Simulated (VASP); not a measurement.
A run of VASP 6.6.1:

INCAR

```
ALGO     = Normal         # electronic algorithm
EDIFF    = 1E-6           # SCF threshold, eV
ENCUT    = 520            # plane-wave cutoff, eV
GGA      = PS             # functional
ISIF     = 2              # what is computed and relaxed
ISMEAR   = -1             # smearing method
LASPH    = True           # aspherical terms in the spheres
LCHARG   = False          # write CHGCAR
LREAL    = False          # projectors in reciprocal space
LWAVE    = False          # write WAVECAR
NBANDS   = 19             # bands
NELM     = 80             # most SCF steps
PREC     = Accurate       # precision mode
SIGMA    = 0.05           # smearing width, eV
```

The input KPOINTS:

```
k-points
0
Gamma
  10 10 10
```

Contents of POSCAR:

```
LaTl
1.0
    3.8828042898      0.0000000000      0.0000000000
    0.0000000000      3.8828042898      0.0000000000
    0.0000000000      0.0000000000      3.8828042898
La Tl
1 1
Direct
    0.0000000000      0.0000000000      0.0000000000
    0.5000000000      0.5000000000      0.5000000000
```

Potentials or basis: VASP PAW PBE potentials, release 64 (La, Tl_d).

Command:

```sh
$ cat potpaw_PBE.64/La/POTCAR potpaw_PBE.64/Tl_d/POTCAR > POTCAR
$ mpirun -np 1 vasp_std > vasp.out
```

Hardware: 1 thread of Intel Xeon 8259CL, on a shared host.

Problem. Estimate the wall time of this run.

Solution. Run time: 84 s on 1 thread of Intel Xeon 8259CL, on a shared host, peak memory 0.23 GiB. Counts: scf iterations 14, k points 56.
